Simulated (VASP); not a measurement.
# Gap of SnO2 (Cassiterite), level by level, part 6 of 6

How far up the ladder of functionals must one climb to get the gap of SnO2 (Cassiterite) right? LASPH is on for some levels and off for others; the table marks which. The start is a cell from a database of measured crystal structures.

VASP 6.6.1, plane waves and PAW; the level of theory is named at each step.

So far, least gap on mesh and path (eV): step 2 (bands, level LDA, k 3×3×4) 1.17; step 9 (bands, level HSE06, k 3×3×4) 3.06; step 10 (bands, level B3LYP, k 3×3×4) 3.34; step 11 (bands, level r2SCANh, k 3×3×4) 2.89; step 12 (bands, level PBE + SOC) 1.28.

## (13) Bands with TB-mBJ + SOC

This step: TB-mBJ, spin-orbit coupling; plane waves and PAW (Sn_d, O) (VASP 6.6.1).

INCAR

```
SYSTEM = SnO2
PREC = Accurate
ENCUT = 520
EDIFF = 1E-06
NELM = 150
ISMEAR = 0
SIGMA = 0.02
LREAL = .FALSE.
ALGO = Normal
METAGGA = MBJ
LASPH = .TRUE.
LNONCOLLINEAR = .TRUE.
MAGMOM = 0 0 0 0 0 0 0 0 0 0 0 0 0 0 0 0 0 0
NBANDS = 64
GGA_COMPAT = .FALSE.
LSORBIT = .TRUE.
LORBIT = 11
LWAVE = .FALSE.
LCHARG = .FALSE.
KPAR = 8
```

POSCAR

```
SnO2
1.0
    4.7380000000      0.0000000000      0.0000000000
    0.0000000000      4.7380000000      0.0000000000
    0.0000000000      0.0000000000      3.1865000000
Sn O
2 4
Direct
    0.0000000000      0.0000000000      0.0000000000
    0.5000000000      0.5000000000      0.5000000000
    0.3071000000      0.3071000000      0.0000000000
    0.1929000000      0.8071000000      0.5000000000
    0.6929000000      0.6929000000      0.0000000000
    0.8071000000      0.1929000000      0.5000000000
```

KPOINTS

```
Automatic mesh
0
Gamma
5 5 7
0 0 0
```

KPOINTS_OPT

```
Line mode
16
Line-mode
Reciprocal
  0.00000000   0.00000000   0.00000000 GAMMA
  0.00000000   0.50000000   0.00000000 X

  0.00000000   0.50000000   0.00000000 X
  0.50000000   0.50000000   0.00000000 M

  0.50000000   0.50000000   0.00000000 M
  0.00000000   0.00000000   0.00000000 GAMMA

  0.00000000   0.00000000   0.00000000 GAMMA
  0.00000000   0.00000000   0.50000000 Z

  0.00000000   0.00000000   0.50000000 Z
  0.00000000   0.50000000   0.50000000 R

  0.00000000   0.50000000   0.50000000 R
  0.50000000   0.50000000   0.50000000 A

  0.50000000   0.50000000   0.50000000 A
  0.00000000   0.00000000   0.50000000 Z

  0.00000000   0.50000000   0.00000000 X
  0.00000000   0.50000000   0.50000000 R

  0.50000000   0.50000000   0.00000000 M
  0.50000000   0.50000000   0.50000000 A
```

Potentials, in the order of the species: Sn_d and O (PBE family, release 64).

Command:

```
$ mpirun -np 8 vasp_ncl
```

Numbers of over 12 decimals in the logs are rounded to 6 here.

Log:

```text
[banner, memory and clock lines left out]
running    8 mpi-ranks, on    1 nodes
[...]
[... a notice as in an earlier step ...]

 [... a notice as in an earlier step ...]

 LDA part: xc-table for (None), standard interpolation
 POSCAR, INCAR and KPOINTS ok, starting setup
[...]
entering main loop
       N       E                     dE             d eps       ncg     rms          rms(c)
DAV:   1     0.145010213781E+04    0.14501E+04   -0.23621E+04  3472   0.252E+03
DAV:   2     0.782302160122E+03   -0.66780E+03   -0.63162E+03  3224   0.779E+02
DAV:   3     0.615990527161E+03   -0.16631E+03   -0.16229E+03  3368   0.285E+02
DAV:   4     0.601539693919E+03   -0.14451E+02   -0.14295E+02  3768   0.947E+01
[...]
DAV:  45     0.613731121386E+03   -0.23766E-05   -0.46984E-12  1656   0.256E-05    0.395E-06
DAV:  46     0.613731126449E+03    0.50632E-05   -0.34231E-12  1656   0.176E-05    0.459E-06
DAV:  47     0.613731126589E+03    0.14006E-06    0.43304E-12  1656   0.149E-05
   1 F= 0.61373113E+03 E0= 0.61373113E+03  d E =-.394224E-22  mag=    -0.0000    -0.0000     0.0000
 Start KPOINTS_OPT (optional k-point list driver)
k-point batch [1-24\144]
       N       E                     dE             ncg
DAV:   1     0.144500753338E+05    0.30478E+04     3656
DAV:   2    -0.232384635551E+04   -0.16774E+05     3312
DAV:   3    -0.595448339278E+04   -0.36306E+04     3408
DAV:   4    -0.622460459002E+04   -0.27012E+03     3592
[...]
DAV:   9    -0.623554817528E+04   -0.25383E-04     4368
DAV:  10    -0.623554817661E+04   -0.13303E-05     2464
DAV:  11    -0.623554817689E+04   -0.27732E-06     2312
[...]
k-point batch [121-144\144]
       N       E                     dE             ncg
DAV:   1     0.141716747228E+05   -0.25427E+05     3664
DAV:   2    -0.253374001024E+04   -0.16705E+05     3328
DAV:   3    -0.610497343333E+04   -0.35712E+04     3248
DAV:   4    -0.637726253005E+04   -0.27229E+03     3824
[...]
DAV:   9    -0.638828025119E+04   -0.26597E-04     4216
DAV:  10    -0.638828025261E+04   -0.14220E-05     2688
DAV:  11    -0.638828025291E+04   -0.29711E-06     2280
```

It took 3.5 min on 8 MPI ranks of AMD EPYC 9R45, shared host; peak memory 4.3 GiB; 28 min of CPU time.

OUTCAR, selected parts (step 13):

```text
  Total     -257.5663563   -257.5663563   -263.5403965      0.0000000      0.0000000      0.0000000
  in kB    -5768.9354699  -5768.9354699  -5902.7411911      0.0000000      0.0000000      0.0000000
  external PRESSURE =   -5813.5373770 kB  Pullay stress =       0.0000000 kB

 POSITION                                       TOTAL-FORCE (eV/Angst)
 -----------------------------------------------------------------------------------
      0.00000      0.00000      0.00000         0.000000      0.000000     -0.000000
      2.36900      2.36900      1.59325         0.000000      0.000000     -0.000000
      1.45504      1.45504      0.00000        -0.337900     -0.337900     -0.000000
      0.91396      3.82404      1.59325         0.337900     -0.337900      0.000000
      3.28296      3.28296      0.00000         0.337900      0.337900      0.000000
      3.82404      0.91396      1.59325        -0.337900      0.337900     -0.000000
 -----------------------------------------------------------------------------------
    total drift:                               -0.000000      0.000000      0.000000

  FREE ENERGIE OF THE ION-ELECTRON SYSTEM (eV)
  ---------------------------------------------------
  free  energy   TOTEN  =       613.7311265894 eV

  energy  without entropy=      613.7311265894  energy(sigma->0) =      613.73112659

 magnetization (z)
# of ion       s       p       d       tot
------------------------------------------
    1        0.000  -0.000   0.000  -0.000
    2        0.000  -0.000   0.000  -0.000
    3        0.000   0.000   0.000   0.000
    4        0.000   0.000   0.000   0.000
    5        0.000   0.000   0.000   0.000
    6        0.000   0.000   0.000   0.000
--------------------------------------------------
tot          0.000  -0.000   0.000  -0.000

[... 4 parts as in an earlier step ...]

[... 1 further part left out ...]
[key lines of the parts left out:]
E-fermi :   6.6686
```

The electronic bands at the labelled points (eV, zero at the valence-band top; v1 is the highest filled band, c1 the lowest empty one):

```csv
point,v4,v3,v2,v1,c1,c2,c3,c4
Γ,-0.77,-0.77,0.00,0.00,3.18,3.18,8.20,8.20
0.47 of the way,-0.73,-0.73,-0.21,-0.21,4.12,4.12,7.69,7.69
X,-0.57,-0.57,-0.57,-0.57,6.16,6.16,6.16,6.16
0.53 of the way,-0.71,-0.71,-0.71,-0.71,6.42,6.42,6.42,6.42
M,-0.81,-0.81,-0.81,-0.81,6.63,6.63,6.63,6.63
0.47 of the way,-0.80,-0.80,-0.45,-0.45,5.17,5.17,7.27,7.27
Γ,-0.77,-0.77,0.00,0.00,3.18,3.18,8.20,8.20
0.53 of the way,-0.79,-0.79,-0.49,-0.49,5.68,5.68,8.83,8.83
Z,-1.12,-1.12,-1.12,-1.12,7.98,7.98,7.98,7.98
0.47 of the way,-0.99,-0.99,-0.99,-0.99,8.09,8.09,8.11,8.11
R,-0.49,-0.49,-0.49,-0.49,8.31,8.31,8.32,8.32
0.47 of the way,-0.80,-0.80,-0.79,-0.79,7.45,7.45,7.49,7.49
A,-0.80,-0.80,-0.80,-0.80,6.80,6.80,6.80,6.80
0.47 of the way,-0.95,-0.95,-0.68,-0.68,7.44,7.44,7.97,7.97
Z,-1.12,-1.12,-1.12,-1.12,7.98,7.98,7.98,7.98
jump to X,-0.57,-0.57,-0.57,-0.57,6.16,6.16,6.16,6.16
0.47 of the way,-0.73,-0.73,-0.73,-0.73,7.23,7.23,7.24,7.24
R,-0.49,-0.49,-0.49,-0.49,8.31,8.31,8.32,8.32
jump to M,-0.81,-0.81,-0.81,-0.81,6.63,6.63,6.63,6.63
0.47 of the way,-0.73,-0.73,-0.73,-0.73,6.96,6.96,6.96,6.96
A,-0.80,-0.80,-0.80,-0.80,6.80,6.80,6.80,6.80
```

Of the projections kept (Sn, O), the largest for each band there; the rest of the weight can lie on other orbitals:

```csv
point,v4,v3,v2,v1,c1,c2,c3,c4
Γ,O 0.99,O 0.99,O 1.00,O 1.00,Sn 0.65,Sn 0.65,Sn 0.65,Sn 0.65
X,O 0.98,O 0.98,O 0.98,O 0.98,Sn 0.52,Sn 0.52,Sn 0.52,Sn 0.52
M,O 0.96,O 0.96,O 0.96,O 0.96,Sn 0.55,Sn 0.55,Sn 0.55,Sn 0.55
Γ,O 0.99,O 0.99,O 1.00,O 1.00,Sn 0.65,Sn 0.65,Sn 0.65,Sn 0.65
Z,O 0.95,O 0.95,O 0.95,O 0.95,Sn 0.52,Sn 0.52,Sn 0.52,Sn 0.52
R,O 0.87,O 0.87,O 0.87,O 0.87,Sn 0.52,Sn 0.52,Sn 0.52,Sn 0.52
```

The gap is 3.18 eV, direct at Γ. That is the gap of TB-mBJ again, on another mesh; this run took 3.0 times the core time. The gap lies -0.42 eV from the measured 3.60 eV.

## (14) The ladder as a table

This step: ladder of functionals on one cell; plane waves and PAW (VASP 6.6.1).

This step runs nothing: it gathers the runs above.

A gap of 0 means none; cost is the wall time of each run, as given at its step, times its ranks, without the set-up around it; LASPH differs between rows, which moves results and costs too. Results by level, by row:

```csv
level,gap (eV),least direct gap (eV),pressure (GPa),cost (core minutes),LASPH
LDA,1.173,1.173,0.44,3.33,off
PBE,1.258,1.258,11.69,3.33,off
r2SCAN,1.984,1.984,4.43,10.3,on
TB-mBJ,3.175,3.175,-,9.2,on
BLYP,1.348,1.348,17.84,3.87,off
SCAN,1.873,1.873,3.46,10.7,on
HSE06,3.058,3.058,-,81.9,on
B3LYP,3.343,3.343,-,78,on
r2SCANh,2.891,2.891,-,83.3,on
PBE + SOC,1.275,1.275,11.75,13.1,on
TB-mBJ + SOC,3.176,3.176,-,27.7,on
```

## (15) Results

```yaml
gap_lda: 1.17 eV
gap_pbe: 1.26 eV
gap_r2scan: 1.98 eV
gap_tb_mbj: 3.18 eV
gap_blyp: 1.35 eV
gap_scan: 1.87 eV
gap_hse06: 3.06 eV
gap_b3lyp: 3.34 eV
gap_r2scanh: 2.89 eV
gap_pbe_soc: 1.28 eV
gap_tb_mbj_soc: 3.18 eV
```

**Reading.** For SnO2 (Cassiterite), without spin-orbit coupling, the functional decides between a gap of 1.17 eV (LDA) and 3.34 eV (B3LYP), while across these levels the cost spans a factor of 25. No level that was run with spin-orbit coupling brings the gap within 0.25 eV of experiment (a bound picked here). HSE06 moves the gap by +1.80 eV from PBE, at about 25 times the core time, though on fewer points of the path. On r2SCAN the gap grows with the share of exact exchange: 1.98 eV at none, 2.89 eV at 0.10. Spin-orbit coupling changes the PBE gap by +0.02 eV (the two runs use different meshes). Adding the spin-orbit shift of PBE (+0.02 eV) to levels run without it gives estimates of 3.08 eV for HSE06, 3.36 eV for B3LYP and 2.91 eV for r2SCANh; the shift need not carry over unchanged. TB-mBJ lands +0.12 eV from HSE06 at 11 % of its cost. All levels use one geometry, and one mesh but for spin-orbit runs, kept coarse to afford the hybrids, so no gap here is fully converged. Costs come from a shared host, and the hybrids use PRECFOCK = Fast. These are single-particle gaps of a static lattice, without excitons or temperature. LASPH is on for some levels and off for others, so differences between them are not the functional's alone. The spin-orbit shifts include the switch to LASPH.

Calculation against experiment:

| quantity | measured | PBE + spin-orbit | TB-mBJ + spin-orbit | HSE06 plus the spin-orbit shift of PBE | B3LYP plus the spin-orbit shift of PBE | r2SCANh plus the spin-orbit shift of PBE |
| --- | --- | --- | --- | --- | --- | --- |
| band gap (least gap) (eV) | 3.6 | 1.28 (-2.32 eV) | 3.18 (-0.42 eV) | 3.08 (-0.52 eV) | 3.36 (-0.24 eV) | 2.91 (-0.69 eV) |

Measured values from pmc:9565917 (2022).

**Verdict.** For the band gap, of the levels listed nearest comes B3LYP plus the spin-orbit shift of PBE (-0.24 eV, good agreement) and farthest PBE + spin-orbit (-2.32 eV, a clear miss). Local and semilocal functionals usually give gaps below the measured ones. Zero-point and thermal motion shift the measured gap. No cell relaxation is part of this session.

[Lines on the potential files, build, host, timing and source positions are cut from VASP's logs without a mark.]

[Logs are printed without paths, hosts, clocks, repeated set-up lines and the standing remarks that a program may print on its own settings, such as how far it seeks lower states.]

[Hosts, paths, dates, database ids (printed as entryN), source tags and the programs' standing remarks are cut or masked in the printed files.]

[A measured line is paired with the nearest computed mode of its activity, which favours agreement.]

[In band tables of VASP the shares of atoms and orbitals are scaled to a sum of 1 inside the atoms' spheres.]
